**Problem.** Sb₂Se₃ consists of ribbons that run along b, strongly bonded within and weakly held to one another. Its cell was measured in "Lattice Dynamics of Sb2Se3 from Inelastic Neutron and X-Ray Scattering" (2020, doi:10.1002/pssb.202000063), on a synthesized powder:

| quantity, as the paper describes it | measured | unit | conditions | method | source |
| --- | --- | --- | --- | --- | --- |
| a, Pnma setting | 11.7405 ± 0.0005 | Å | 40 K | powder XRD, Le Bail refinement | this paper |
| b, Pnma setting | 3.9624 ± 0.0001 | Å | 40 K | powder XRD, Le Bail refinement | this paper |
| c, Pnma setting | 11.5846 ± 0.0004 | Å | 40 K | powder XRD, Le Bail refinement | this paper |
| a, Pnma setting | 11.7752 ± 0.0007 | Å | 300 K | powder XRD, Le Bail refinement | this paper |
| b, Pnma setting | 3.9749 ± 0.0002 | Å | 300 K | powder XRD, Le Bail refinement | this paper |
| c, Pnma setting | 11.6255 ± 0.0005 | Å | 300 K | powder XRD, Le Bail refinement | this paper |

**(a) Which values should a calculation with static nuclei be judged against, and which functionals are worth trying?**

*Solution.* The 40 K values. Warming to 300 K lengthens each axis by 0.3 to 0.4 %, an expansion that the calculation lacks. Zero-point motion remains at 40 K, perhaps 0.1 % for such heavy atoms. The bracketed errors understate the real uncertainty: an earlier ambient-temperature cell, cited in the paper, has axes 0.011 to 0.022 Å longer than the 300 K ones.

LDA usually binds too tightly. PBE has no dispersion attraction and should let the ribbons drift apart. PBEsol, designed for the lattice constants of solids, should fall between them at a similar cost per step. Dispersion-corrected functionals are the natural next rung, but none finished. PBE+D3(BJ) and plain r2SCAN were planned and not completed in time; r2SCAN+rVV10 and rev-vdW-DF2 timed out with their cells still unrelaxed.

**(b) How near do the computed cells come, and why do they miss?**

The PBE column comes from a 2×4×2 mesh and a 300 eV cutoff, the other two from 4×8×4 and 600 eV.

| quantity | unit | measured | PBE, coarse k mesh, 300 eV: value, miss | LDA: value, miss | PBEsol: value, miss |
| --- | --- | --- | --- | --- | --- |
| a (Pnma), 40 K | Å | 11.7405 ± 0.0005 | 12.755, +1.014 (+8.6 %) | 11.521, −0.219 (−1.9 %) | 11.776, +0.035 (+0.3 %) |
| b (Pnma), 40 K | Å | 3.9624 ± 0.0001 | 4.042, +0.080 (+2.0 %) | 3.959, −0.003 (−0.1 %) | 3.979, +0.016 (+0.4 %) |
| c (Pnma), 40 K | Å | 11.5846 ± 0.0004 | 11.498, −0.086 (−0.7 %) | 11.218, −0.367 (−3.2 %) | 11.322, −0.262 (−2.3 %) |
| a (Pnma), 300 K | Å | 11.7752 ± 0.0007 | 12.755, +0.980 (+8.3 %) | 11.521, −0.254 (−2.2 %) | 11.776, +0.001 (0.0 %) |
| b (Pnma), 300 K | Å | 3.9749 ± 0.0002 | 4.042, +0.067 (+1.7 %) | 3.959, −0.016 (−0.4 %) | 3.979, +0.004 (+0.1 %) |
| c (Pnma), 300 K | Å | 11.6255 ± 0.0005 | 11.498, −0.127 (−1.1 %) | 11.218, −0.408 (−3.5 %) | 11.322, −0.303 (−2.6 %) |

*Solution.* At 40 K PBEsol is 0.3 % long on a and 0.4 % long on b, but 2.3 % short on c. LDA reproduces b and is short by 1.9 % on a and 3.2 % on c. This is LDA's own answer rather than a slip: the computed cell that the paper cites from earlier work with the same LDA approach has a = 11.534 and c = 11.221 Å.

PBE stretches a by 8.6 %, as missing dispersion would suggest. The low cutoff is an unlikely culprit, since it tends to shrink a relaxed cell; nor does the coarse mesh seem to be to blame. A PBE relaxation with the same 4×8×4 mesh and 600 eV cutoff as the other two columns timed out unfinished, but by then it had also swollen, from 541.87 to 596.23 Å³. PBE's good c is no success in a cell so distorted.

The short c is harder to explain. Missing dispersion has the wrong sign, because added attraction would normally shorten c further. Zero-point motion has the right sign but is far too small, and spin–orbit coupling, also absent, should matter little at this scale. The relaxed positions offer a clue. An Sb–Se contact of 3.26 Å in the starting structure closes to 3.049 Å in LDA and 3.103 Å in PBEsol, while the shortest bond, 2.58 Å, opens to 2.629 and 2.632 Å. Both functionals thus seem to even out strong and weak bonds. The paper, arguing from its LDA phonons and from computed Sb–Se bonds that are mostly longer than the measured ones, likewise concludes that some covalent bonds come out too weak. Whether this levelling causes the whole miss in c remains open; a finished r2SCAN+rVV10 relaxation would be a useful test.

**(c) How are such cells computed, and how firm are their last digits?**

*Solution.* VASP relaxes atoms and cell together (`ISIF = 3`) until the forces fall below 0.005 eV/Å. Each run below restarts from an earlier relaxation; with that included, LDA took about 7.6 h of CPU time and PBEsol 8.7 h, on different processors. In the LDA run, read the axes under "direct lattice vectors", after checking for "reached required accuracy".

Input file:

```
=== INCAR ===
  ALGO = Normal
  EDIFF = 1E-7
  EDIFFG = -0.005
  ENCUT = 600
  GGA = CA
  IBRION = 2
  ISIF = 3
  ISMEAR = 0
  KPAR = 4
  LASPH = True
  LCHARG = False
  LREAL = False
  LWAVE = False
  NELM = 80
  NSW = 90
  PREC = Accurate
  SIGMA = 0.03
=== KPOINTS ===
k-points
0
Gamma
  4 8 4
=== POSCAR ===
Sb2Se3
1.0
   11.5202451355      0.0000000000      0.0000000000
    0.0000000000      3.9596750382     -0.0000000000
    0.0000000000      0.0000000000     11.2218021313
  Sb              Se
     8    12
Direct
     0.0187946813510702    0.2500000000000000    0.3282497214420422
     0.9812053186489300    0.7500000000000000    0.6717502785579579
     0.4812053186489298    0.7500000000000000    0.8282497214420421
     0.5187946813510700    0.2500000000000000    0.1717502785579578
     0.1536005927405875    0.7500000000000000    0.0376289422853881
     0.8463994072594127    0.2500000000000000    0.9623710577146117
     0.3463994072594125    0.2500000000000000    0.5376289422853883
     0.6536005927405873    0.7500000000000000    0.4623710577146120
     0.0550889736007565    0.2500000000000000    0.8674094799296743
     0.9449110263992433    0.7500000000000000    0.1325905200703256
     0.4449110263992435    0.7500000000000000    0.3674094799296745
     0.5550889736007567    0.2500000000000000    0.6325905200703257
     0.1293641579659269    0.7500000000000000    0.4466202113872860
     0.8706358420340731    0.2500000000000000    0.5533797886127143
     0.3706358420340730    0.2500000000000000    0.9466202113872857
     0.6293641579659269    0.7500000000000000    0.0533797886127140
     0.2170317421698659    0.2500000000000000    0.1977533640926507
     0.7829682578301341    0.7500000000000000    0.8022466359073491
     0.2829682578301342    0.7500000000000000    0.6977533640926509
     0.7170317421698659    0.2500000000000000    0.3022466359073494
=== PAW datasets ===
Sb Se (LDA set)
[the cell comes from an earlier relaxation]
```

Command:

```
mpirun -np 4 vasp_std > vasp.out
```

What it prints ([...] marks what is left out):

```
--- OSZICAR ---
   1 F= -.93379741E+02 E0= -.93379741E+02  d E =-.933797E+02
   2 F= -.93379773E+02 E0= -.93379773E+02  d E =-.319897E-04
   3 F= -.93379776E+02 E0= -.93379776E+02  d E =-.344200E-04
   4 F= -.93379797E+02 E0= -.93379797E+02  d E =-.216093E-04
--- OUTCAR ---
 The point group associated with its full space group is D_2h.
 Subroutine INISYM returns: Found  8 space group operations
[...]
  in kB        0.0702254      0.0727397     -0.0096472      0.0000000      0.0000000      0.0000000
  external PRESSURE =       0.0444393 kB  Pullay stress =       0.0000000 kB
[...]
 VOLUME and BASIS-vectors are now :
  energy-cutoff  :      600.00
  volume of cell :      511.68
      direct lattice vectors                 reciprocal lattice vectors
    11.521153728  0.000000000  0.000000000     0.086796863  0.000000000  0.000000000
     0.000000000  3.959093838  0.000000000     0.000000000  0.252583051  0.000000000
     0.000000000  0.000000000 11.217678399     0.000000000 -0.000000000  0.089145005
[...]
 POSITION                                       TOTAL-FORCE (eV/Angst)
      0.21614      0.98977      3.68190        -0.002433      0.000000     -0.000063
     11.30501      2.96932      7.53578         0.002433      0.000000      0.000063
      5.54444      2.96932      9.29074         0.002433      0.000000     -0.000063
      5.97672      0.98977      1.92694        -0.002433      0.000000      0.000063
      1.76902      2.96932      0.42233        -0.002104     -0.000000      0.001119
      9.75213      0.98977     10.79535         0.002104      0.000000     -0.001119
      3.99155      0.98977      6.03117         0.002104      0.000000      0.001119
      7.52960      2.96932      5.18651        -0.002104     -0.000000     -0.001119
      0.63479      0.98977      9.73020         0.001492      0.000000     -0.002961
     10.88636      2.96932      1.48748        -0.001492     -0.000000      0.002961
      5.12578      2.96932      4.12136        -0.001492      0.000000     -0.002961
      6.39537      0.98977      7.09632         0.001492     -0.000000      0.002961
      1.49071      2.96932      5.00974         0.001626      0.000000     -0.001841
     10.03045      0.98977      6.20794        -0.001626     -0.000000      0.001841
      4.26987      0.98977     10.61858        -0.001626      0.000000     -0.001841
      7.25128      2.96932      0.59910         0.001626     -0.000000      0.001841
      2.50052      0.98977      2.21839        -0.000829     -0.000000      0.001940
      9.02063      2.96932      8.99929         0.000829     -0.000000     -0.001940
      3.26006      2.96932      7.82723         0.000829     -0.000000      0.001940
      8.26110      0.98977      3.39045        -0.000829     -0.000000     -0.001940
[...]
  FREE ENERGIE OF THE ION-ELECTRON SYSTEM (eV)
  free  energy   TOTEN  =       -93.3797972582 eV
  energy  without entropy=      -93.3797972582  energy(sigma->0) =      -93.37979726
[...]
 reached required accuracy - stopping structural energy minimisation
[...]
```

The run used 15 min of wall time (59 min of CPU time) on 4 MPI ranks of Intel Xeon 6975P-C (Granite Rapids), shared host; peak memory 1.4 GiB.

In the PBEsol run, compare the starting cell with the final one.

The input:

```
=== INCAR ===
  ALGO = Normal
  EDIFF = 1E-7
  EDIFFG = -0.005
  ENCUT = 600
  GGA = PS
  IBRION = 2
  ISIF = 3
  ISMEAR = 0
  KPAR = 4
  LASPH = True
  LCHARG = False
  LREAL = False
  LWAVE = False
  NELM = 80
  NSW = 90
  PREC = Accurate
  SIGMA = 0.03
=== KPOINTS ===
k-points
0
Gamma
  4 8 4
=== POSCAR ===
Sb2Se3
1.0
   11.7969998067      0.0000000000      0.0000000000
    0.0000000000      3.9771857739      0.0000000000
    0.0000000000      0.0000000000     11.3193876537
  Sb              Se
     8    12
Direct
     0.0240974847719198    0.2500000000000000    0.3281275262659077
     0.9759025152280801    0.7500000000000000    0.6718724737340923
     0.4759025152280802    0.7500000000000000    0.8281275262659077
     0.5240974847719199    0.2500000000000000    0.1718724737340923
     0.1505419538174350    0.7500000000000000    0.0364499875639774
     0.8494580461825649    0.2500000000000000    0.9635500124360226
     0.3494580461825649    0.2500000000000000    0.5364499875639774
     0.6505419538174351    0.7500000000000000    0.4635500124360226
     0.0526468217757943    0.2500000000000000    0.8673699387723340
     0.9473531782242057    0.7500000000000000    0.1326300612276657
     0.4473531782242057    0.7500000000000000    0.3673699387723343
     0.5526468217757943    0.2500000000000000    0.6326300612276660
     0.1295329883135644    0.7500000000000000    0.4480993995805885
     0.8704670116864354    0.2500000000000000    0.5519006004194115
     0.3704670116864356    0.2500000000000000    0.9480993995805885
     0.6295329883135646    0.7500000000000000    0.0519006004194115
     0.2151449062287178    0.2500000000000000    0.1954069743420200
     0.7848550937712820    0.7500000000000000    0.8045930256579800
     0.2848550937712822    0.7500000000000000    0.6954069743420200
     0.7151449062287180    0.2500000000000000    0.3045930256579801
=== PAW datasets ===
Sb Se (PBE set)
[the cell comes from an earlier relaxation]
```

Command:

```
mpirun -np 4 vasp_std > vasp.out
```

What it prints ([...] marks what is left out):

```
--- OSZICAR ---
   1 F= -.87862135E+02 E0= -.87862135E+02  d E =-.878621E+02
   2 F= -.87862213E+02 E0= -.87862213E+02  d E =-.789576E-04
   3 F= -.87862254E+02 E0= -.87862254E+02  d E =-.119366E-03
[...]
  13 F= -.87862748E+02 E0= -.87862748E+02  d E =-.217633E-03
  14 F= -.87862762E+02 E0= -.87862762E+02  d E =-.232039E-03
  15 F= -.87862809E+02 E0= -.87862809E+02  d E =-.468525E-04
--- OUTCAR ---
 The point group associated with its full space group is D_2h.
 Subroutine INISYM returns: Found  8 space group operations
[...]
  in kB       -0.1011543     -0.0975727     -0.2609117      0.0000000      0.0000000      0.0000000
  external PRESSURE =      -0.1532129 kB  Pullay stress =       0.0000000 kB
[...]
 VOLUME and BASIS-vectors are now :
  energy-cutoff  :      600.00
  volume of cell :      530.47
      direct lattice vectors                 reciprocal lattice vectors
    11.775854229  0.000000000  0.000000000     0.084919529  0.000000000  0.000000000
     0.000000000  3.978686697  0.000000000     0.000000000  0.251339217 -0.000000000
     0.000000000  0.000000000 11.322190565     0.000000000 -0.000000000  0.088322131
[...]
 POSITION                                       TOTAL-FORCE (eV/Angst)
      0.27300      0.99467      3.71986         0.001310      0.000000      0.001109
     11.50285      2.98402      7.60233        -0.001310     -0.000000     -0.001109
      5.61492      2.98402      9.38096        -0.001310      0.000000      0.001109
      6.16093      0.99467      1.94123         0.001310     -0.000000     -0.001109
[...]
      2.53047      0.99467      2.21808        -0.000916      0.000000      0.003144
      9.24539      2.98402      9.10412         0.000916     -0.000000     -0.003144
      3.35746      2.98402      7.87917         0.000916      0.000000      0.003144
      8.41839      0.99467      3.44302        -0.000916     -0.000000     -0.003144
[...]
  FREE ENERGIE OF THE ION-ELECTRON SYSTEM (eV)
  free  energy   TOTEN  =       -87.8628092068 eV
  energy  without entropy=      -87.8628092068  energy(sigma->0) =      -87.86280921
[...]
 reached required accuracy - stopping structural energy minimisation
[...]
```

It took 57 min of wall time (3.8 h of CPU time) on 4 MPI ranks of AMD EPYC 9R45 (Zen 5), shared host; peak memory 1.6 GiB.

The restart shortened a from 11.797 to 11.776 Å while the energy fell by less than 1 meV. The crystal is so soft along a that the second decimal is barely settled, and the perfect match with the 300 K value is a coincidence. The shortfall in c is not a matter of convergence: the small remaining stress along c is negative, so that axis would, if anything, shrink rather than grow.

The setting that mattered most is the `GGA` line. Going from `CA` (LDA) to `PS` (PBEsol), with the PAW set changed from LDA to PBE but the same mesh and cutoff, lengthens a by 0.255 Å, about seven times the thermal expansion between 40 and 300 K.
